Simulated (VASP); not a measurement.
# A VASP study of Cr2SbP (r2SCAN + D3(BJ) + U): structure first, properties next, part 5 of 6

Wanted: the relaxed cell of Cr2SbP and its properties. The cell is invented: it takes the structure of a Materials Project entry for Cr2SbAs (space group 187 there), with some of its atoms replaced by other elements, volume scaled by an estimate. It may not be a known or stable phase.

VASP 6.6.1, plane waves and PAW; the level of theory is named at each step.

Still holding for the runs below: The magnetic state follows from one typed start and may not be the lowest. A U on the itinerant d states of such a compound is hard to justify; it moves the bands at the Fermi level and favours large moments.

So far, moment of the cell, from the last line of the log (μB): step 2 (rough relaxation of the start cell) 7.12; step 3 (full relaxation (r2SCAN + D3(BJ) + U)) 7.31. The relaxed cell has a = 3.577, c = 7.117 Å (conventional setting).

## 6. Density of states (r2SCAN + D3(BJ) + U)

Level of this step: r2SCAN with D3(BJ), DFT+U (Cr d 6.2 eV), spin-polarised from a ferromagnetic start; plane waves and PAW (Sb, Cr_pv, P); invented cell (VASP).

Here the states are counted by energy and projected on the atoms. The mesh is finer than in the run before.

Contents of INCAR:

```
SYSTEM = Cr2SbP
PREC = Accurate
ENCUT = 400
EDIFF = 1E-06
NELM = 100
ISMEAR = -5
SIGMA = 0.05
LREAL = .FALSE.
ALGO = Normal
METAGGA = R2SCAN
IVDW = 12
VDW_S6 = 1
VDW_S8 = 0.78981345
VDW_A1 = 0.49484001
VDW_A2 = 5.73083694
LASPH = .TRUE.
NBANDS = 38
ISPIN = 2
MAGMOM = -0.176 3.981 3.981 -0.478
LDAU = .TRUE.
LDAUTYPE = 2
LDAUL = -1 2 -1
LDAUU = 0 6.2 0
LDAUJ = 0 0 0
LDAUPRINT = 1
LMAXMIX = 4
LORBIT = 11
LWAVE = .FALSE.
LCHARG = .FALSE.
KPAR = 2
NEDOS = 2001
```

Contents of POSCAR:

```
Cr2SbP
1.0
    3.5773215348     -0.0000000376      0.0000000000
   -1.7886603286      3.0980508534      0.0000000000
    0.0000000000      0.0000000000      7.1173283687
Sb Cr P
1 2 1
Direct
    0.0000000000      0.0000000000      0.0000000000
    0.6666666700      0.3333333300      0.7078437096
    0.6666666700      0.3333333300      0.2921562904
    0.3333333300      0.6666666700      0.5000000000
```

Contents of KPOINTS:

```
Automatic mesh
0
Gamma
11 11 5
0 0 0
```

PAW data sets: Sb, Cr_pv and P (PBE family, release 64).

On the command line:

```
$ mpirun -np 2 vasp_std
```

The program printed:

```text
[... set-up lines as in an earlier step ...]
 entering main loop
       N       E                     dE             d eps       ncg     rms          rms(c)
DAV:   1     0.267302400497E+03    0.26730E+03   -0.14942E+04  7712   0.731E+02
DAV:   2    -0.467155688895E+02   -0.31402E+03   -0.29794E+03  7568   0.261E+02
DAV:   3    -0.621695573800E+02   -0.15454E+02   -0.15191E+02  8930   0.663E+01
DAV:   4    -0.623922408040E+02   -0.22268E+00   -0.22039E+00  8756   0.801E+00
DAV:   5    -0.623966905960E+02   -0.44498E-02   -0.44505E-02  8234   0.117E+00    0.144E+01
DAV:   6    -0.594258417556E+02    0.29708E+01   -0.18145E+01  8000   0.334E+01    0.196E+01
DAV:   7    -0.595270637689E+02   -0.10122E+00   -0.24416E+00  8282   0.120E+01    0.802E+00
DAV:   8    -0.592622773451E+02    0.26479E+00   -0.95191E-01  9486   0.724E+00    0.339E+00
DAV:   9    -0.593681977575E+02   -0.10592E+00   -0.42187E-01  8814   0.379E+00    0.223E+00
DAV:  10    -0.593467536310E+02    0.21444E-01   -0.13245E-01  8258   0.281E+00    0.759E-01
DAV:  11    -0.593568748956E+02   -0.10121E-01   -0.20275E-02  8652   0.737E-01    0.301E-01
DAV:  12    -0.593587002136E+02   -0.18253E-02   -0.47906E-03  8292   0.367E-01    0.227E-01
DAV:  13    -0.593595448079E+02   -0.84459E-03   -0.14390E-03  8566   0.276E-01    0.128E-01
DAV:  14    -0.593598912334E+02   -0.34643E-03   -0.78272E-04  9138   0.186E-01    0.449E-02
DAV:  15    -0.593599615030E+02   -0.70270E-04   -0.19458E-04  8930   0.622E-02    0.221E-02
DAV:  16    -0.593599329176E+02    0.28585E-04   -0.16777E-05  8542   0.194E-02    0.116E-02
DAV:  17    -0.593599397646E+02   -0.68469E-05   -0.18493E-06  7054   0.795E-03    0.841E-03
DAV:  18    -0.593599384501E+02    0.13145E-05   -0.80644E-07  5262   0.808E-03    0.352E-03
DAV:  19    -0.593599387056E+02   -0.25545E-06   -0.35223E-07  4164   0.370E-03
   1 F= -.60349863E+02 E0= -.60349863E+02  d E =0.000000E+00  mag=     7.1774
 -----------------------------------------------------------------------------
|                                                                             |
|           W    W    AA    RRRRR   N    N  II  N    N   GGGG   !!!           |
|           W    W   A  A   R    R  NN   N  II  NN   N  G    G  !!!           |
|           W    W  A    A  R    R  N N  N  II  N N  N  G       !!!           |
|           W WW W  AAAAAA  RRRRR   N  N N  II  N  N N  G  GGG   !            |
|           WW  WW  A    A  R   R   N   NN  II  N   NN  G    G                |
|           W    W  A    A  R    R  N    N  II  N    N   GGGG   !!!           |
|                                                                             |
|     Tetrahedron method does not include variations of the Fermi             |
|     occupations, so forces and stress will be inaccurate. We suggest        |
|     using a different smearing scheme ISMEAR = 1 or 2 for metals in         |
|     relaxations.                                                            |
|                                                                             |
 -----------------------------------------------------------------------------
```

Elapsed: 2.7 min, on 2 MPI ranks of Intel Xeon 6975P-C (Granite Rapids), shared host; peak memory 0.57 GiB.

From OUTCAR (step 6):

```text
   k-points           NKPTS =     48   k-points in BZ     NKDIM =     48   number of bands    NBANDS=     38

   NELECT =      34.0000    total number of electrons

atom =   2  type =  2  l = 2

 onsite density matrix

spin component  1

  0.8516 -0.0000 -0.0000  0.0937  0.0000
 -0.0000  0.7328 -0.0000  0.0000  0.0937
 -0.0000 -0.0000  0.9130 -0.0000 -0.0000
  0.0937  0.0000 -0.0000  0.7328  0.0000
  0.0000  0.0937 -0.0000  0.0000  0.8516

spin component  2

  0.0260  0.0000 -0.0000 -0.0223  0.0000
  0.0000  0.0467  0.0000  0.0000 -0.0223
 -0.0000  0.0000  0.0154  0.0000 -0.0000
 -0.0223  0.0000  0.0000  0.0467 -0.0000
  0.0000 -0.0223 -0.0000 -0.0000  0.0260

 occupancies and eigenvectors

  o =  0.0117  v =  0.0000  0.0000  0.0000  0.0000  0.0000 -0.2851  0.5066  0.0000 -0.1821  0.7931      0.0000  0.0000  0.0000  0.0000  0.0000  0.0000  0.0000  0.0000  0.0000  0.0000
  o =  0.0117  v =  0.0000  0.0000  0.0000  0.0000  0.0000 -0.7931 -0.1821 -0.0000 -0.5066 -0.2851      0.0000  0.0000  0.0000  0.0000  0.0000  0.0000  0.0000  0.0000  0.0000  0.0000
  o =  0.0154  v =  0.0000  0.0000  0.0000  0.0000  0.0000  0.0000  0.0000 -1.0000  0.0000  0.0000      0.0000  0.0000  0.0000  0.0000  0.0000  0.0000  0.0000  0.0000  0.0000  0.0000
  o =  0.0610  v =  0.0000  0.0000  0.0000  0.0000  0.0000  0.1821  0.7931  0.0000 -0.2851 -0.5066      0.0000  0.0000  0.0000  0.0000  0.0000  0.0000  0.0000  0.0000  0.0000  0.0000
  o =  0.0610  v =  0.0000  0.0000  0.0000  0.0000  0.0000 -0.5066  0.2851  0.0000  0.7931 -0.1821      0.0000  0.0000  0.0000  0.0000  0.0000  0.0000  0.0000  0.0000  0.0000  0.0000
  o =  0.6812  v = -0.1631 -0.8245  0.0000  0.2964  0.4536  0.0000  0.0000  0.0000  0.0000  0.0000      0.0000  0.0000  0.0000  0.0000  0.0000  0.0000  0.0000  0.0000  0.0000  0.0000
  o =  0.6812  v = -0.4536  0.2964 -0.0000  0.8245 -0.1631  0.0000  0.0000  0.0000  0.0000  0.0000      0.0000  0.0000  0.0000  0.0000  0.0000  0.0000  0.0000  0.0000  0.0000  0.0000
  o =  0.9031  v =  0.2964 -0.4536 -0.0000  0.1630 -0.8245  0.0000  0.0000  0.0000  0.0000  0.0000      0.0000  0.0000  0.0000  0.0000  0.0000  0.0000  0.0000  0.0000  0.0000  0.0000
  o =  0.9031  v =  0.8245  0.1630  0.0000  0.4536  0.2964  0.0000  0.0000  0.0000  0.0000  0.0000      0.0000  0.0000  0.0000  0.0000  0.0000  0.0000  0.0000  0.0000  0.0000  0.0000
  o =  0.9130  v =  0.0000  0.0000 -1.0000  0.0000  0.0000  0.0000  0.0000  0.0000  0.0000  0.0000      0.0000  0.0000  0.0000  0.0000  0.0000  0.0000  0.0000  0.0000  0.0000  0.0000

atom =   3  type =  2  l = 2

 onsite density matrix

spin component  1

  0.8516  0.0000 -0.0000 -0.0937  0.0000
  0.0000  0.7328  0.0000  0.0000 -0.0937
 -0.0000  0.0000  0.9130  0.0000 -0.0000
 -0.0937  0.0000  0.0000  0.7328 -0.0000
  0.0000 -0.0937 -0.0000 -0.0000  0.8516

spin component  2

  0.0260 -0.0000 -0.0000  0.0223  0.0000
 -0.0000  0.0467 -0.0000  0.0000  0.0223
 -0.0000 -0.0000  0.0154 -0.0000 -0.0000
  0.0223  0.0000 -0.0000  0.0467  0.0000
  0.0000  0.0223 -0.0000  0.0000  0.0260

 occupancies and eigenvectors

  o =  0.0117  v =  0.0000  0.0000  0.0000  0.0000  0.0000 -0.2851 -0.5066  0.0000  0.1821  0.7931      0.0000  0.0000  0.0000  0.0000  0.0000  0.0000  0.0000  0.0000  0.0000  0.0000
  o =  0.0117  v =  0.0000  0.0000  0.0000  0.0000  0.0000 -0.7931  0.1821 -0.0000  0.5066 -0.2851      0.0000  0.0000  0.0000  0.0000  0.0000  0.0000  0.0000  0.0000  0.0000  0.0000
  o =  0.0154  v =  0.0000  0.0000  0.0000  0.0000  0.0000  0.0000 -0.0000 -1.0000 -0.0000  0.0000      0.0000  0.0000  0.0000  0.0000  0.0000  0.0000  0.0000  0.0000  0.0000  0.0000
  o =  0.0610  v =  0.0000  0.0000  0.0000  0.0000  0.0000  0.1821 -0.7931  0.0000  0.2851 -0.5066      0.0000  0.0000  0.0000  0.0000  0.0000  0.0000  0.0000  0.0000  0.0000  0.0000
  o =  0.0610  v =  0.0000  0.0000  0.0000  0.0000  0.0000 -0.5066 -0.2851  0.0000 -0.7931 -0.1821      0.0000  0.0000  0.0000  0.0000  0.0000  0.0000  0.0000  0.0000  0.0000  0.0000
  o =  0.6812  v = -0.1631  0.8245  0.0000 -0.2964  0.4536  0.0000  0.0000  0.0000  0.0000  0.0000      0.0000  0.0000  0.0000  0.0000  0.0000  0.0000  0.0000  0.0000  0.0000  0.0000
  o =  0.6812  v = -0.4536 -0.2964 -0.0000 -0.8245 -0.1631  0.0000  0.0000  0.0000  0.0000  0.0000      0.0000  0.0000  0.0000  0.0000  0.0000  0.0000  0.0000  0.0000  0.0000  0.0000
  o =  0.9031  v =  0.2964  0.4536 -0.0000 -0.1630 -0.8245  0.0000  0.0000  0.0000  0.0000  0.0000      0.0000  0.0000  0.0000  0.0000  0.0000  0.0000  0.0000  0.0000  0.0000  0.0000
  o =  0.9031  v =  0.8245 -0.1630  0.0000 -0.4536  0.2964  0.0000  0.0000  0.0000  0.0000  0.0000      0.0000  0.0000  0.0000  0.0000  0.0000  0.0000  0.0000  0.0000  0.0000  0.0000
  o =  0.9130  v =  0.0000 -0.0000 -1.0000 -0.0000  0.0000  0.0000  0.0000  0.0000  0.0000  0.0000      0.0000  0.0000  0.0000  0.0000  0.0000  0.0000  0.0000  0.0000  0.0000  0.0000

 E-fermi :   7.2087

 spin component 1
 k-point     1 :       0.0000    0.0000    0.0000
  band No.  band energies     occupation
    ...
     15       3.9348      1.00000
     16       4.2508      1.00000
     17       4.2509      1.00000
     18       5.4713      1.00000
     19       5.4713      1.00000
     20       7.2981      0.36208
     21       9.6311      0.00000
     22       9.6311      0.00000
     23      10.0904      0.00000
     24      10.1104      0.00000
    ...

 k-point     2 :       0.0909    0.0000    0.0000
  band No.  band energies     occupation
    ...
     15       3.9434      1.00000
     16       4.2114      1.00000
     17       4.2136      1.00000
     18       5.3051      1.00000
     19       5.4711      1.00000
     20       7.5745     -0.01463
     21       8.8653      0.00000
     22       9.4241      0.00000
     23      10.0993      0.00000
     24      10.1099      0.00000
    ...

 Edisp (eV)   -0.98992

  Total       0.06441     0.06441    -0.27399     0.00000     0.00000    -0.00000
  in kB       1.30828     1.30828    -5.56529     0.00000     0.00000    -0.00000
  external pressure =       -0.98 kB  Pullay stress =        0.00 kB

 POSITION                                       TOTAL-FORCE (eV/Angst)
 -----------------------------------------------------------------------------------
      0.00000      0.00000      0.00000        -0.000000     -0.000000      0.000000
      1.78866      1.03268      5.03796         0.000000      0.000000      0.067834
      1.78866      1.03268      2.07937         0.000000      0.000000     -0.067834
      0.00000      2.06537      3.55866        -0.000000     -0.000000      0.000000
 -----------------------------------------------------------------------------------
    total drift:                               -0.000033      0.000021      0.000000

  FREE ENERGIE OF THE ION-ELECTRON SYSTEM (eV)
  ---------------------------------------------------
  free  energy   TOTEN  =       -60.3498630250 eV

  energy  without entropy=      -60.3498630250  energy(sigma->0) =      -60.34986302

 magnetization (x)
# of ion       s       p       d       tot
------------------------------------------
    1       -0.014  -0.214   0.004  -0.224
    2        0.043   0.020   3.906   3.969
    3        0.043   0.020   3.906   3.969
    4       -0.050  -0.430   0.000  -0.480
--------------------------------------------------
tot          0.023  -0.605   7.816   7.234

[... 6 parts as in an earlier step ...]

[... 15 further parts left out ...]
```

With tetrahedra the forces and stress of a metal are not exact derivatives of the energy.

Numbers from this step:

- SCF cycles: 19
- irreducible k-points: 48
- free energy (TOTEN): -60.3499 eV
- Fermi energy: 7.209 eV
- pressure: -0.09829 GPa
- moment of the cell, from the last line of the log: 7.177 μB
- DOS at the Fermi level: 1.735 states/eV/cell

Spin moment in the PAW sphere by atom:

| atom | spin moment in the PAW sphere (μB) |
| --- | --- |
| Sb1 | -0.22 |
| Cr2 | 3.97 |
| Cr3 | 3.97 |
| P4 | -0.48 |

The density of states has structure finer than the step of the table below, so its rows give means over 0.5 eV, whole bins alone (the curve runs from -12.0 to 2.90 eV). Peaks (eV: height): total up -3.01: 6.36; total down -10.54: 1.74, -4.23: 1.80, -3.01: 1.56, -1.93: 2.66; Cr d up -3.69: 4.36, -3.55: 4.12, -3.21: 3.53, -3.01: 4.73; Cr d down -1.93: 0.205; P p up -3.69: 0.200, -3.01: 0.316, -2.54: 0.194, 1.81: 0.180.

States under -12.0 eV and over 2.9 eV are left out; left out, since it exceeds the total: Cr s up. Density of states against energy, zero at the Fermi level; means over each step; 7 of 13 lines; values in states/eV/cell:

| energy (eV) | total up | total down | Cr d up | Cr d down | P p up | P p down | Sb p down |
| --- | --- | --- | --- | --- | --- | --- | --- |
| -11.5 | 0.238 | 0.439 | 9.0e-4 | 0.00207 | 3.8e-4 | 0.00114 | 0.00116 |
| -11.0 | 0.403 | 0.773 | 0.00403 | 0.00716 | 0.00103 | 0.00179 | 0.00245 |
| -10.5 | 0.716 | 1.19 | 0.0162 | 0.0209 | 0.00174 | 0.00122 | 0.00366 |
| -10.0 | 1.25 | 0.365 | 0.0641 | 0.00392 | 0.00165 | 2.0e-4 | 0.00399 |
| -9.5 | 0.566 | 0.562 | 0.0261 | 0.00651 | 3.2e-4 | 3.4e-4 | 0.00395 |
| -9.0 | 0.650 | 0.399 | 0.0253 | 0.00478 | 3.5e-4 | 2.1e-4 | 0.00142 |
| -8.5 | 0.144 | 0 | 0.00636 | 0 | 1.8e-5 | 0 | 0 |
| -8.0 | 0 | 0 | 0 | 0 | 0 | 0 | 0 |
| -7.5 | 0 | 0 | 0 | 0 | 0 | 0 | 0 |
| -7.0 | 0 | 0 | 0 | 0 | 0 | 0 | 0 |
| -6.5 | 0.00150 | 0 | 1.9e-4 | 0 | 1.3e-4 | 0 | 0 |
| -6.0 | 0.249 | 0 | 0.0617 | 0 | 0.0201 | 0 | 0 |
| -5.5 | 1.04 | 0.0532 | 0.326 | 5.0e-4 | 0.0925 | 0.00568 | 0.00639 |
| -5.0 | 1.62 | 0.558 | 0.621 | 0.0110 | 0.129 | 0.0679 | 0.0754 |
| -4.5 | 2.87 | 1.35 | 1.88 | 0.0297 | 0.119 | 0.204 | 0.153 |
| -4.0 | 2.86 | 1.06 | 1.89 | 0.0285 | 0.0919 | 0.152 | 0.134 |
| -3.5 | 4.46 | 0.568 | 3.28 | 0.0194 | 0.0905 | 0.107 | 0.0553 |
| -3.0 | 4.13 | 1.22 | 3.13 | 0.0433 | 0.178 | 0.237 | 0.128 |
| -2.5 | 2.85 | 1.09 | 1.92 | 0.0513 | 0.156 | 0.220 | 0.127 |
| -2.0 | 2.13 | 1.64 | 1.41 | 0.121 | 0.0840 | 0.291 | 0.267 |
| -1.5 | 1.05 | 1.77 | 0.621 | 0.150 | 0.0355 | 0.406 | 0.237 |
| -1.0 | 0.688 | 0.837 | 0.371 | 0.0761 | 0.0302 | 0.196 | 0.116 |
| -0.5 | 0.818 | 0.476 | 0.397 | 0.0414 | 0.0485 | 0.0694 | 0.106 |
| 0.0 | 1.11 | 0.430 | 0.529 | 0.0298 | 0.0718 | 0.00621 | 0.153 |
| 0.5 | 1.21 | 0.344 | 0.478 | 0.0254 | 0.107 | 0.00191 | 0.128 |
| 1.0 | 1.37 | 0.246 | 0.467 | 0.0212 | 0.120 | 0.00151 | 0.0938 |
| 1.5 | 1.21 | 0.194 | 0.368 | 0.0195 | 0.138 | 0.00159 | 0.0759 |
| 2.0 | 1.13 | 0.141 | 0.304 | 0.0162 | 0.144 | 0.00151 | 0.0572 |
| 2.5 | 0.807 | 0.317 | 0.143 | 0.0857 | 0.0866 | 0.00320 | 0.0145 |

Force by atom:

| atom | x (eV/Å) | y (eV/Å) | z (eV/Å) | size |
| --- | --- | --- | --- | --- |
| Sb1 | 0.0000 | 0.0000 | 0.0000 | 0.0000 |
| Cr2 | 0.0000 | 0.0000 | 0.0678 | 0.0678 |
| Cr3 | 0.0000 | 0.0000 | -0.0678 | 0.0678 |
| P4 | 0.0000 | 0.0000 | 0.0000 | 0.0000 |

The finer mesh and the other smearing move the Fermi level by -0.01 eV from the 7×7×3 run, a small shift, which tests the Fermi level alone. Of the states within 0.3 eV of the Fermi level, the largest shares in the PAW spheres are Cr d 36 %, Sb p 10 % and P p 5 %. The rest lies in smaller channels or between the spheres.

(Part 5 of 6 ends here.)

[Lines on the potential files, build, host, timing and source positions are cut from VASP's logs without a mark.]

[Logs are printed without paths, hosts, clocks, repeated set-up lines and the standing remarks that a program may print on its own settings, such as how far it seeks lower states.]

[Hosts, paths, dates, database ids (printed as entryN), source tags and the programs' standing remarks are cut or masked in the printed files.]

[A measured line is paired with the nearest computed mode of its activity, which favours agreement.]

[In band tables of VASP the shares of atoms and orbitals are scaled to a sum of 1 inside the atoms' spheres.]
